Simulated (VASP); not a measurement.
# Relaxed cell of SrCu2As2: a test of cutoff and mesh, part 2 of 2

How far does the relaxed cell of SrCu2As2 depend on cutoff and k mesh? The starting structure is a computed structure from the Materials Project. The first relaxation on each setting starts from this cell expanded by 3 % in volume.

VASP 6.6.1.

Results so far: reference 18.46 Å³ an atom; a cutoff of 300 eV 18.33 Å³ an atom.

## Step 4: Relaxation with a 6×6×6 mesh

Level of this step: PBEsol; plane waves and PAW (Sr_sv, As, Cu) (VASP).

Against step 2 the input has a 6×6×6 mesh. This run starts from the cell of an earlier relaxation, which isn't shown; the restart sets up the plane waves anew.

The input, INCAR:

```
SYSTEM = SrCu2As2
PREC = Accurate
ENCUT = 450
EDIFF = 1E-06
NELM = 100
ISMEAR = 1
SIGMA = 0.15
LREAL = .FALSE.
ALGO = Normal
GGA = PS
NBANDS = 27
LASPH = .TRUE.
LORBIT = 11
LWAVE = .FALSE.
LCHARG = .FALSE.
KPAR = 8
IBRION = 2
NSW = 50
ISIF = 3
EDIFFG = -0.006
```

The input, POSCAR:

```
SrCu2As2
1.0
   -2.0560381288      2.0560381288      5.4696049237
    2.0560381288     -2.0560381288      5.4696049237
    2.0560381288      2.0560381288     -5.4696049237
Sr As Cu
1 2 2
Direct
    0.0000000000      0.0000000000      0.0000000000
    0.3711983923      0.3711983923      0.0000000000
    0.6288016077      0.6288016077      0.0000000000
    0.7500000000      0.2500000000      0.5000000000
    0.2500000000      0.7500000000      0.5000000000
```

The input, KPOINTS:

```
Automatic mesh
0
Gamma
6 6 6
0 0 0
```

Potentials, in the order of the species: Sr_sv, As and Cu (PBE family, release 64).

Started as:

```console
$ mpirun -np 8 vasp_std
```

Output:

```text
[... set-up lines as in an earlier step ...]
 entering main loop
       N       E                     dE             d eps       ncg     rms          rms(c)
DAV:   1     0.325444536845E+03    0.32544E+03   -0.17168E+04  1620   0.166E+03
DAV:   2     0.393724902595E+01   -0.32151E+03   -0.31205E+03  1620   0.364E+02
DAV:   3    -0.258518253371E+02   -0.29789E+02   -0.28911E+02  2258   0.129E+02
DAV:   4    -0.272775510222E+02   -0.14257E+01   -0.14166E+01  2856   0.246E+01
[...]
DAV:  15    -0.233621596515E+02   -0.12992E-05   -0.77966E-06  2298   0.320E-02    0.812E-03
DAV:  16    -0.233621586114E+02    0.10401E-05   -0.42249E-06  1773   0.470E-02    0.278E-03
DAV:  17    -0.233621587210E+02   -0.10958E-06   -0.11065E-06  1193   0.539E-03
   1 F= -.23362159E+02 E0= -.23363484E+02  d E =-.233622E+02
[... from here on, the cycles between the ionic steps are left out ...]
   2 F= -.23362160E+02 E0= -.23363478E+02  d E =-.121543E-05
   3 F= -.23361134E+02 E0= -.23362431E+02  d E =0.102504E-02
   4 F= -.23362072E+02 E0= -.23363385E+02  d E =0.868636E-04
   5 F= -.23362130E+02 E0= -.23363447E+02  d E =0.287177E-04
   6 F= -.23362150E+02 E0= -.23363468E+02  d E =0.885052E-05
   7 F= -.23362155E+02 E0= -.23363473E+02  d E =0.356682E-05
   8 F= -.23362158E+02 E0= -.23363476E+02  d E =0.106604E-05
   9 F= -.23362173E+02 E0= -.23363493E+02  d E =-.150163E-04
  10 F= -.23362184E+02 E0= -.23363503E+02  d E =-.267693E-04
  11 F= -.23362177E+02 E0= -.23363495E+02  d E =-.191669E-04
  12 F= -.23362174E+02 E0= -.23363492E+02  d E =-.161930E-04
  13 F= -.23362176E+02 E0= -.23363495E+02  d E =-.183612E-04
  14 F= -.23362178E+02 E0= -.23363496E+02  d E =-.198668E-04
  15 F= -.23362176E+02 E0= -.23363495E+02  d E =-.187564E-04
  16 F= -.23362177E+02 E0= -.23363495E+02  d E =-.189820E-04
  17 F= -.23362180E+02 E0= -.23363498E+02  d E =-.342253E-05
  18 F= -.23362180E+02 E0= -.23363497E+02  d E =-.339915E-05
  19 F= -.23362180E+02 E0= -.23363497E+02  d E =0.962241E-07
  20 F= -.23362180E+02 E0= -.23363497E+02  d E =-.169734E-06
  21 F= -.23362181E+02 E0= -.23363497E+02  d E =-.698057E-06
[...]
reached required accuracy - stopping structural energy minimisation
```

Run time: 2.9 min. Hardware: 8 MPI ranks of Intel Xeon Platinum 8488C (Sapphire Rapids), shared host; peak memory 3 GiB; 23 min of CPU time.

Parts of OUTCAR (step 4):

```text
  Total        0.0067227      0.0067227      0.0210434      0.0000000      0.0000000      0.0000000
  in kB        0.1166351      0.1166351      0.3650917      0.0000000      0.0000000      0.0000000
  external PRESSURE =       0.1994539 kB  Pullay stress =       0.0000000 kB

 POSITION                                       TOTAL-FORCE (eV/Angst)
 -----------------------------------------------------------------------------------
      0.00000      0.00000      0.00000        -0.000000     -0.000000     -0.000000
      0.00000      0.00000      4.06012         0.000000      0.000000      0.002871
      2.05478      2.05478      1.40795         0.000000      0.000000     -0.002871
     -0.00000      2.05478      2.73403        -0.000000     -0.000000      0.000000
      2.05478     -0.00000      2.73403        -0.000000     -0.000000     -0.000000
 -----------------------------------------------------------------------------------
    total drift:                                0.000000     -0.000000      0.000000

  FREE ENERGIE OF THE ION-ELECTRON SYSTEM (eV)
  ---------------------------------------------------
  free  energy   TOTEN  =       -23.3621807342 eV

  energy  without entropy=      -23.3661309704  energy(sigma->0) =      -23.36349748

[... 1 part as in an earlier step ...]

[... 3 further parts left out ...]
[key lines of the parts left out:]
E-fermi :   5.7571
```

Logs of long relaxations may skip ionic steps without a mark.

With a 6×6×6 mesh the cell ends at 18.470 Å³ an atom, +0.06 % from the reference, a by -0.8 % and c by +1.7 %.

## Step 5: Relaxation with a cutoff of 600 eV

Against step 2 the input has ENCUT = 600. This run starts from the cell of an earlier relaxation, which isn't shown; the restart sets up the plane waves anew.

Edit INCAR of step 4 so:

```diff
@@ -2,3 +2,3 @@
 PREC = Accurate
-ENCUT = 450
+ENCUT = 600
 EDIFF = 1E-06
```

The input, POSCAR:

```
SrCu2As2
1.0
   -2.0721831603      2.0721831603      5.3811452110
    2.0721831603     -2.0721831603      5.3811452110
    2.0721831603      2.0721831603     -5.3811452110
Sr As Cu
1 2 2
Direct
    0.0000000000      0.0000000000      0.0000000000
    0.3712163273      0.3712163273      0.0000000000
    0.6287836727      0.6287836727      0.0000000000
    0.7500000000      0.2500000000      0.5000000000
    0.2500000000      0.7500000000      0.5000000000
```

The input, KPOINTS:

```
Automatic mesh
0
Gamma
10 10 10
0 0 0
```

Started as:

```console
$ mpirun -np 8 vasp_std
```

Output:

```text
[... set-up lines as in an earlier step ...]
 entering main loop
       N       E                     dE             d eps       ncg     rms          rms(c)
DAV:   1     0.360015596290E+03    0.36002E+03   -0.20523E+04  5508   0.207E+03
DAV:   2     0.108444633258E+02   -0.34917E+03   -0.33952E+03  5534   0.404E+02
DAV:   3    -0.251941704839E+02   -0.36039E+02   -0.34835E+02  7510   0.148E+02
DAV:   4    -0.271525366505E+02   -0.19584E+01   -0.19388E+01  9775   0.304E+01
[...]
DAV:  14    -0.233418826551E+02    0.66284E-05   -0.14600E-04  8984   0.265E-01    0.245E-02
DAV:  15    -0.233418800491E+02    0.26060E-05   -0.52197E-05  8589   0.122E-01    0.130E-02
DAV:  16    -0.233418798887E+02    0.16036E-06   -0.16928E-06  4498   0.140E-02
   1 F= -.23341880E+02 E0= -.23341347E+02  d E =-.233419E+02
[...]
reached required accuracy - stopping structural energy minimisation
```

Elapsed: 79 s, on 8 MPI ranks; peak memory 4.8 GiB.

Parts of OUTCAR (step 5):

```text
  Total       -0.0038085     -0.0038085      0.0031828      0.0000000      0.0000000      0.0000000
  in kB       -0.0660203     -0.0660203      0.0551738      0.0000000      0.0000000      0.0000000
  external PRESSURE =      -0.0256223 kB  Pullay stress =       0.0000000 kB

 POSITION                                       TOTAL-FORCE (eV/Angst)
 -----------------------------------------------------------------------------------
      0.00000      0.00000      0.00000        -0.000000     -0.000000     -0.000000
      0.00000      0.00000      3.99514         0.000000      0.000000      0.004595
      0.00000      0.00000      6.76715         0.000000      0.000000     -0.004595
      0.00000      2.07218      2.69057        -0.000000     -0.000000     -0.000000
      2.07218      0.00000      2.69057        -0.000000     -0.000000     -0.000000
 -----------------------------------------------------------------------------------
    total drift:                               -0.000000      0.000000      0.000000

  FREE ENERGIE OF THE ION-ELECTRON SYSTEM (eV)
  ---------------------------------------------------
  free  energy   TOTEN  =       -23.3418798887 eV

  energy  without entropy=      -23.3402817162  energy(sigma->0) =      -23.34134716

[... 2 parts as in an earlier step ...]

[... 2 further parts left out ...]
[key lines of the parts left out:]
E-fermi :   5.7374
```

With a cutoff of 600 eV the cell ends at 18.485 Å³ an atom, +0.15 % from the reference.

## Step 6: Relaxation with a 14×14×14 mesh

Against step 2 the input has a 14×14×14 mesh. This run starts from the cell of an earlier relaxation, which isn't shown; the restart sets up the plane waves anew.

Edit INCAR of step 5 so:

```diff
@@ -2,3 +2,3 @@
 PREC = Accurate
-ENCUT = 600
+ENCUT = 450
 EDIFF = 1E-06
```

The input, POSCAR:

```
SrCu2As2
1.0
   -2.0709831498      2.0709831498      5.3806607027
    2.0709831498     -2.0709831498      5.3806607027
    2.0709831498      2.0709831498     -5.3806607027
Sr As Cu
1 2 2
Direct
    0.0000000000      0.0000000000      0.0000000000
    0.3714086938      0.3714086938      0.0000000000
    0.6285913062      0.6285913062      0.0000000000
    0.7500000000      0.2500000000      0.5000000000
    0.2500000000      0.7500000000      0.5000000000
```

The input, KPOINTS:

```
Automatic mesh
0
Gamma
14 14 14
0 0 0
```

Started as:

```console
$ mpirun -np 8 vasp_std
```

Output:

```text
[... set-up lines as in an earlier step ...]
 entering main loop
       N       E                     dE             d eps       ncg     rms          rms(c)
DAV:   1     0.327447444018E+03    0.32745E+03   -0.17133E+04 13176   0.166E+03
DAV:   2     0.458392557982E+01   -0.32286E+03   -0.31360E+03 13248   0.363E+02
DAV:   3    -0.256416314477E+02   -0.30226E+02   -0.29294E+02 18204   0.129E+02
DAV:   4    -0.271725833247E+02   -0.15310E+01   -0.15192E+01 23304   0.260E+01
[...]
DAV:  14    -0.233429189217E+02    0.79042E-05   -0.11168E-04 21528   0.230E-01    0.225E-02
DAV:  15    -0.233429178890E+02    0.10327E-05   -0.37052E-05 20523   0.919E-02    0.110E-02
DAV:  16    -0.233429176423E+02    0.24663E-06   -0.97960E-07  8898   0.188E-02
   1 F= -.23342918E+02 E0= -.23342777E+02  d E =-.233429E+02
[... from here on, the cycles between the ionic steps are left out ...]
   2 F= -.23342877E+02 E0= -.23342736E+02  d E =0.404346E-04
   3 F= -.23341273E+02 E0= -.23341129E+02  d E =0.164451E-02
   4 F= -.23342727E+02 E0= -.23342585E+02  d E =0.191035E-03
   5 F= -.23342823E+02 E0= -.23342681E+02  d E =0.949512E-04
   6 F= -.23342850E+02 E0= -.23342709E+02  d E =0.674539E-04
   7 F= -.23342864E+02 E0= -.23342723E+02  d E =0.535016E-04
   8 F= -.23342870E+02 E0= -.23342729E+02  d E =0.472378E-04
   9 F= -.23342935E+02 E0= -.23342796E+02  d E =-.648817E-04
  10 F= -.23342936E+02 E0= -.23342797E+02  d E =-.658682E-04
  11 F= -.23342932E+02 E0= -.23342792E+02  d E =-.613482E-04
[...]
reached required accuracy - stopping structural energy minimisation
```

It took 11 min on 8 MPI ranks; peak memory 5.6 GiB; 88 min of CPU time.

OUTCAR, selected parts (step 6):

```text
  Total       -0.0117847     -0.0117847      0.0072472      0.0000000     -0.0000000      0.0000000
  in kB       -0.2047678     -0.2047678      0.1259246      0.0000000     -0.0000000      0.0000000
  external PRESSURE =      -0.0945370 kB  Pullay stress =       0.0000000 kB

 POSITION                                       TOTAL-FORCE (eV/Angst)
 -----------------------------------------------------------------------------------
      0.00000      0.00000      0.00000         0.000000      0.000000      0.000000
      0.00000      0.00000      3.99657        -0.000000     -0.000000      0.002189
      0.00000      0.00000      6.76373         0.000000      0.000000     -0.002189
      0.00000      2.06994      2.69007         0.000000      0.000000      0.000000
      2.06994      0.00000      2.69007         0.000000      0.000000      0.000000
 -----------------------------------------------------------------------------------
    total drift:                               -0.000000     -0.000000      0.000000

  FREE ENERGIE OF THE ION-ELECTRON SYSTEM (eV)
  ---------------------------------------------------
  free  energy   TOTEN  =       -23.3429317528 eV

  energy  without entropy=      -23.3425119968  energy(sigma->0) =      -23.34279183

[... 1 part as in an earlier step ...]

[... 3 further parts left out ...]
[key lines of the parts left out:]
E-fermi :   5.7599
```

With a 14×14×14 mesh the cell ends at 18.442 Å³ an atom, -0.09 % from the reference.

## Step 7: The runs compared

```
               run  volume (Å³/atom)  change (%)  pressure left (GPa)  core minutes
         reference            18.458           -                -0.04          82.4
a cutoff of 300 eV             18.33        -0.7                 0.03          30.9
      a 6×6×6 mesh             18.47        0.06                 0.02          58.3
a cutoff of 600 eV            18.485        0.15                  0.0          75.5
   a 14×14×14 mesh            18.442       -0.09                -0.01         153.0
```

Core minutes are wall time times ranks, summed over the relaxations behind a row (those for a bulk modulus apart), on shared hosts.

## Step 8: Summary of results

| Quantity | Value |
| --- | --- |
| volume of the reference | 18.46 Å³/atom |
| volume against the reference, a cutoff of 300 eV | -0.70 % |
| volume against the reference, a 6×6×6 mesh | +0.06 % |
| volume against the reference, a cutoff of 600 eV | +0.15 % |
| volume against the reference, a 14×14×14 mesh | -0.09 % |

In words: The volume moves most with a cutoff of 300 eV: -0.70 % against the reference (450 eV, 10×10×10 mesh). On finer settings it changes by +0.15 % with a cutoff of 600 eV and -0.09 % with a 14×14×14 mesh. The axes move most with a 6×6×6 mesh: a by -0.8 % and c by +1.7 %, which partly cancels in the volume. The relaxations stop with up to 0.04 GPa left, which at a bulk modulus of 50 GPa, to name a scale, is 0.08 % of the volume, and more along a soft axis. That understates it: a restart alone still moved the volume by up to 0.5 %. A cell that shrinks at the lower cutoff is the usual mark of Pulay stress, the error that a plane-wave basis makes when it is kept while the volume changes. Further runs on this material are not shown.

[Lines on the potential files, build, host, timing and source positions are cut from VASP's logs without a mark.]

[Logs are printed without paths, hosts, clocks, repeated set-up lines and the standing remarks that a program may print on its own settings, such as how far it seeks lower states.]

[Hosts, paths, dates, database ids (printed as entryN), source tags and the programs' standing remarks are cut or masked in the printed files.]
